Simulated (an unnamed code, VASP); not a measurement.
# Cross-check of MgO2 between VASP and the unnamed code, part 2 of 2

Wanted: the spread between two codes on one cell, functional and k mesh. The cell is taken from a series of runs on this material, whose earlier steps may have relaxed, scaled, displaced or heated it; both programs get it as it stands.

VASP 6.6.1 and the unnamed code.

So far: The starting structure; VASP: relaxation of cell and atoms, PBEsol.

## 3. The unnamed code: relaxation of cell and atoms, PBEsol

Level of this step: the unnamed code beside VASP: Kohn-Sham DFT, plane waves, PBEsol (unnamed code).

The unnamed code runs on its PAW soft_1 files.

The same cell, functional, mesh and smearing now go to the unnamed code, which takes its cutoff from its data sets.

File input.yaml:

```yaml
crystal:
  lattice:
    - [4.82861247, 0.0, 0.0]
    - [0.0, 4.82861247, 0.0]
    - [0.0, 0.0, 4.82861247]
  atoms:
    - { symbol: Mg, position: [0.0, 0.5, 0.5] }
    - { symbol: Mg, position: [0.5, 0.5, 0.0] }
    - { symbol: Mg, position: [0.5, 0.0, 0.5] }
    - { symbol: Mg, position: [0.0, 0.0, 0.0] }
    - { symbol: O, position: [0.41057556, 0.08942444, 0.91057556] }
    - { symbol: O, position: [0.08942444, 0.91057556, 0.41057556] }
    - { symbol: O, position: [0.91057556, 0.41057556, 0.08942444] }
    - { symbol: O, position: [0.58942444, 0.58942444, 0.58942444] }
    - { symbol: O, position: [0.41057556, 0.41057556, 0.41057556] }
    - { symbol: O, position: [0.08942444, 0.58942444, 0.91057556] }
    - { symbol: O, position: [0.91057556, 0.08942444, 0.58942444] }
    - { symbol: O, position: [0.58942444, 0.91057556, 0.08942444] }
kpoints:
  mp_grid: { grid: [4, 4, 4] }
hamiltonian:
  xc: pbesol
  pseudopotentials: { kind: paw, paw: { folder: soft_1 }, xc_functional: pbe }
scf:
  occupations: { method: gaussian, width: 0.02 }
output:
  forces: true
  stress: true
  eigenvalues: true
relax:
  adjacent_minimum: "off"
  f_tol: 0.005
  max_steps: 80
  cell: { stress_tol: 0.05 }
```

On the command line:

```
$ dft run input.yaml --threads 4 --pin off --max-ram 15360MiB --backend cpu --events-out ev --progress --plain --runs-dir out
```

Numbers of over 12 decimals in the logs are rounded to 6 here.

The log of the run:

```text
Engine: dft, aarch64-unknown-linux-gnu
Pseudopotentials: kind: paw
Pseudopotential: Mg, paw, valence charge 10, recommended cutoff 420 eV (normal), soft_1/Mg.paw
Pseudopotential: O, paw, valence charge 6, recommended cutoff 420 eV (normal), soft_1/O.paw
Functional definition: PBEsol
  exchange = pbesol_x
  correlation = pbesol_c
Crystal: 12 atoms, lattice volume = 112.582 Å³
Basis set: ecut = 420 eV, 2205 PW (Γ), exchange–correlation on 72×72×72 points (8 copies of the dense FFT grid, shifted against one another)
Bands: 56, of which v1, the nominal top of the filled ones, is band 44 counted from 1 (43 counted from 0)
Symmetry: 24 space group operations
Space group: Pa-3 (ITA 205), of the structure as read, at distance tolerance 4.8e-5 Å
k-points: 11 of 64
Non-local potential: Mg, projectors of the file, l = 0: 3, l = 1: 2, l = 2: 1
Non-local potential: O, projectors of the file, l = 0: 2, l = 1: 2, l = 2: 1
PAW form: soft (Blöchl's): semilocal exchange-correlation on the pseudo side does not see the compensation charge
PAW frozen core: Mg, regenerated for the run's functional, and the local potential with it (the file was generated under x = pbe(κ = 0.804, μ = 0.219515), c = pbe(β = 0.066725))
PAW frozen core: O, regenerated for the run's functional, and the local potential with it (the file was generated under x = pbe(κ = 0.804, μ = 0.219515), c = pbe(β = 0.066725))
PAW one-centre angular grid: Mg, 110 points (default); XC on 64 Gauss nodes
PAW one-centre angular grid: O, 110 points (default); XC on 64 Gauss nodes
Initial density: superposition of atomic densities (chi_scale 0.1, normalization cell, long waves kept (reshape's long-wave potential 0.00 eV rms))
Initial wavefunctions: pseudopotential atomic-orbital guess
Functional: x = pbesol(κ = 0.804, μ = 0.123457), c = pbesol(β = 0.046)
SCF iter   1: F=—  HF=-12140.178501 eV  |F-HF|=—  |Δ(HF+E_count)|=         —  Δρ=1.40e-1  dr2=1.17e1  ethr=3.10e-3  ⟨swp⟩=6.4  Hψ=2607  notcnv=0
preconditioner: auto → Resta (q_TF=auto, 2.619 Å⁻¹)  ε∞=3.9  [insulator: Δε(μ)=4.472 eV  Ē_g=15.505 eV  σ=0.020 eV  W_gap=1.00  n_scr=32 (ndim 8)  ℏωp=26.2 eV  f_vac=0.000  D(μ)=0.00/eV (n_scr^D=0)  ε∞_Penn≈3.9]
SCF iter   2: F=—  HF=-12136.620375 eV  |F-HF|=—  |Δ(HF+E_count)|=    3.56e0  Δρ=7.01e-2  dr2=3.08e0  ethr=3.10e-3  ⟨swp⟩=2.3  Hψ=1205  notcnv=0  defer=86
SCF iter   3: F=—  HF=-12135.577607 eV  |F-HF|=—  |Δ(HF+E_count)|=    1.04e0  Δρ=9.06e-3  dr2=1.01e-1  ethr=3.10e-3  ⟨swp⟩=2.7  Hψ=901  notcnv=0  defer=86
SCF iter   4: F=—  HF=-12135.559347 eV  |F-HF|=—  |Δ(HF+E_count)|=   1.83e-2  Δρ=2.55e-3  dr2=6.52e-3  ethr=1.15e-4  ⟨swp⟩=2.9  Hψ=1187  notcnv=0  defer=86
SCF iter   5: F=—  HF=-12135.559926 eV  |F-HF|=—  |Δ(HF+E_count)|=   5.79e-4  Δρ=4.46e-4  dr2=1.60e-4  ethr=7.41e-6  ⟨swp⟩=3.0  Hψ=1060  notcnv=0  defer=86
[...]
Free energy (F): -12135.576233 eV
Harris-Foulkes:  -12135.576233 eV  (|F-HF|=1.82e-12)
Internal energy: -12135.576233 eV  (E = F + TS)
E sigma→0 (E₀):  -12135.576233 eV
Fermi energy:    8.880217 eV
--- Per-component energies (eV) ---
  E_band       = -1326.457327
  E_kinetic    = 1631.427169
  E_local      = -8397.325325  (includes V_loc(G=0)·N_el)
  E_nonlocal   = 1203.074281
  E_hartree    = 2803.856985
  E_xc         = -673.576121
  E_vxc        = -865.819690  (∫ρ·V_xc dr)
  E_paw        = -2408.653745  (= ΣΔE_a)
  E_vpaw       = -505.534098  (= ΣTr[D̂ρ^β])
  E_aug_tail   = 0.006366  (compensation charges beyond the density's cutoff)
  E_ewald      = -6294.903595
  E_core_change = 0.517753  (= ΣΔE_core)
  E_smearing   = -0.000000  (= −TS)
  E_closure    = 0.000000  (closes the sum)
  Σ components = -12135.576233   (vs F -12135.576233, Δ=0.00e0)
--- Forces (eV/Å), atoms counted from 1 ---
  atom   1  Mg     0.00000000     0.00000000     0.00000000
  atom   2  Mg    -0.00000000     0.00000000     0.00000000
  atom   3  Mg     0.00000000    -0.00000000     0.00000000
  atom   4  Mg    -0.00000000     0.00000000     0.00000000
  atom   5  O      0.00040212    -0.00040212     0.00040212
  atom   6  O     -0.00040212     0.00040212     0.00040212
  atom   7  O      0.00040212     0.00040212    -0.00040212
  atom   8  O     -0.00040212    -0.00040212    -0.00040212
  atom   9  O      0.00040212     0.00040212     0.00040212
  atom  10  O     -0.00040212    -0.00040212     0.00040212
  atom  11  O      0.00040212    -0.00040212    -0.00040212
  atom  12  O     -0.00040212     0.00040212    -0.00040212
  max |Σ_I F_I| component: 6.88e-18 eV/Å
--- Stress (GPa, compression-positive) ---
        0.039041      -0.000000      -0.000000
       -0.000000       0.039041       0.000000
       -0.000000       0.000000       0.039041
  P = ⅓ Tr σ = 0.0390 GPa (0.390 kbar)
--- Band table (eV; the first three rows and the last of 11) ---
  k-point 0: bands = [... 40 lower, 6.3986, 6.3986, 6.8954, 6.8954, 11.5668, 11.5668, 11.5668, 11.5899, ... 8 higher]
  k-point 1: bands = [... 40 lower, 6.3635, 6.5505, 6.6818, 6.8741, 11.0858, 11.3137, 11.4834, 11.5305, ... 8 higher]
  k-point 2: bands = [... 40 lower, 6.1741, 6.1741, 6.7694, 6.7694, 10.9420, 10.9420, 11.4312, 11.4312, ... 8 higher]
  k-point 10: bands = [... 40 lower, 6.3345, 6.3345, 6.3345, 6.3345, 11.5052, 11.5052, 11.5052, 11.5052, ... 8 higher]
--- Relaxed structure (4 steps of the walk, 4 accepted, 1 SCFs on fresh bases) ---
  F+E_penalty+E_count = -12135.57623274 eV   max|allowed force component| = 4.021e-4 eV/Å   (the final SCF, on the basis selected at the relaxed cell)
  cell:  # Å, volume = 113.4357 Å³
    - [4.840794, 0, 0]
    - [0, 4.840794, 0.0]
    - [0.0, 0.0, 4.840794]
  atoms:
    - { symbol: Mg, position: [0, 0.5, 0.5] }
    - { symbol: Mg, position: [0.5, 0.5, 0] }
    - { symbol: Mg, position: [0.5, 0, 0.5] }
    - { symbol: Mg, position: [0, 0, 0] }
    - { symbol: O, position: [0.411696, 0.088304, 0.911696] }
    - { symbol: O, position: [0.088304, 0.911696, 0.411696] }
    - { symbol: O, position: [0.911696, 0.411696, 0.088304] }
    - { symbol: O, position: [0.588304, 0.588304, 0.588304] }
    - { symbol: O, position: [0.411696, 0.411696, 0.411696] }
    - { symbol: O, position: [0.088304, 0.588304, 0.911696] }
    - { symbol: O, position: [0.911696, 0.088304, 0.588304] }
    - { symbol: O, position: [0.588304, 0.911696, 0.088304] }
```

The job ended after 7 s (4 threads of Arm Neoverse V1, shared host; peak memory 0.46 GiB).

## 4. Comparison

Known differences besides the potentials themselves: the data sets hold 88 valence electrons in the unnamed code (on its PAW soft_1 files) and 56 in VASP; the cutoff is 420 eV in the unnamed code and 600 eV in VASP; the unnamed code makes its cores anew for this functional, VASP keeps those of its PBE data sets. Total energies have different zeros and are not compared.

Both answers:

```
                                         quantity  unnamed   VASP  difference
                                      volume (Å³)  113.44  112.97     +0.41 %
edge a after relaxation, in the typed setting (Å)   4.841   4.834     +0.14 %
```

## 5. Results

```json
{
  "difference in volume (relaxation of cell and atoms, PBEsol)": "0.41 %"
}
```

What this shows: The difference in volume is 0.41 % (relaxation of cell and atoms, PBEsol), within the 1.2 % picked in this series as the mark of a large difference, as far as the stopping tolerances let one tell. The data sets hold unlike numbers of valence electrons (88 in the unnamed code and 56 in VASP), so part of the differences may come from the potentials. Such differences can come from data sets, numerical settings and the points named under the comparisons, not from the functional's error against experiment.

[Lines on the potential files, build, host, timing and source positions are cut from VASP's logs without a mark.]

[Logs are printed without paths, hosts, clocks, repeated set-up lines and the standing remarks that a program may print on its own settings, such as how far it seeks lower states.]

[Hosts, paths, dates, database ids (printed as entryN), source tags and the programs' standing remarks are cut or masked in the printed files.]

[VASP runs that did not converge can be left out without a line of their own.]
